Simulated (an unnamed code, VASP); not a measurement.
# TiWC2 in VASP and in the unnamed code

INCAR

```
ALGO     = Normal         # electronic algorithm
EDIFF    = 1E-6           # SCF threshold, eV
ENCUT    = 520            # plane-wave cutoff, eV
GGA      = PS             # functional
ISIF     = 2              # what is computed and relaxed
ISMEAR   = -1             # smearing method
LASPH    = True           # aspherical terms in the spheres
LCHARG   = True           # write CHGCAR
LELF     = True           # ELF
LREAL    = False          # projectors in reciprocal space
LVHAR    = True         
LWAVE    = False          # write WAVECAR
NBANDS   = 25             # bands
NELM     = 100            # most SCF steps
PREC     = Accurate       # precision mode
SIGMA    = 0.15           # smearing width, eV
```

File KPOINTS:

```
k-points
0
Gamma
  10 10 10
```

POSCAR

```
TiWC2
1.0
    1.5344247700      0.8859005600      5.0555035500
   -1.5344247700      0.8859005600      5.0555035500
    0.0000000000     -1.7718011100      5.0555035500
Ti W C
1 1 2
Direct
    0.5000000000      0.5000000000      0.5000000000
    0.0000000000      0.0000000000      0.0000000000
    0.2493720000      0.2493720000      0.2493720000
    0.7506280000      0.7506280000      0.7506280000
```

Input for the unnamed code:

```yaml
crystal:
  lattice:
    - [1.53442477, 0.88590056, 5.05550355]
    - [-1.53442477, 0.88590056, 5.05550355]
    - [0.0, -1.77180111, 5.05550355]
  atoms:
    - { symbol: Ti, position: [0.5, 0.5, 0.5] }
    - { symbol: W, position: [0.0, 0.0, 0.0] }
    - { symbol: C, position: [0.249372, 0.249372, 0.249372] }
    - { symbol: C, position: [0.750628, 0.750628, 0.750628] }
kpoints:
  mp_grid:
    grid: [10, 10, 10]
hamiltonian:
  xc: pbesol
  pseudopotentials:
    kind: paw
scf:
  convergence:
    dr2_threshold: 1.0e-09
  occupations:
    method: fermi_dirac
    width: 0.15
output:
  forces: true
  stress: true
  eigenvalues: true
```

The cell comes from a database or a generator and needn't be the stable form of this composition.

Alike in both runs: task single point; functional PBEsol; k mesh 10 × 10 × 10; occupations fermi-dirac, width 0.15 eV; no spin polarisation.

```csv
,VASP,unnamed code
version,VASP 6.6.1,unnamed code
potentials or method,"VASP PAW PBE potentials, release 64 (Ti_sv, W_sv, C)","plane waves, PAW"
plane-wave cutoff (eV),520,420
valence electrons in the cell,34,34
```

```csv
,VASP,unnamed code,unnamed code less VASP
gap on the k mesh at the Fermi level (eV),none,none,-
pressure (GPa),-8.4,-9.1,-0.68
largest component of the traceless stress (GPa),0.46,0.41,-0.048
rms of the force components (eV/Å),0.037,0.044,+0.0073
```

Atom by atom the forces differ by 0.007 eV/Å (rms over components). A gap of «none» marks a metal or a gap that the smearing closes. The unnamed code warned: «stress_scf_threshold_loose».

Caveats: the PAW data sets were made with another functional, which shifts forces and pressure a little (VASP). Spin-orbit coupling is left out, which matters for the levels of W.
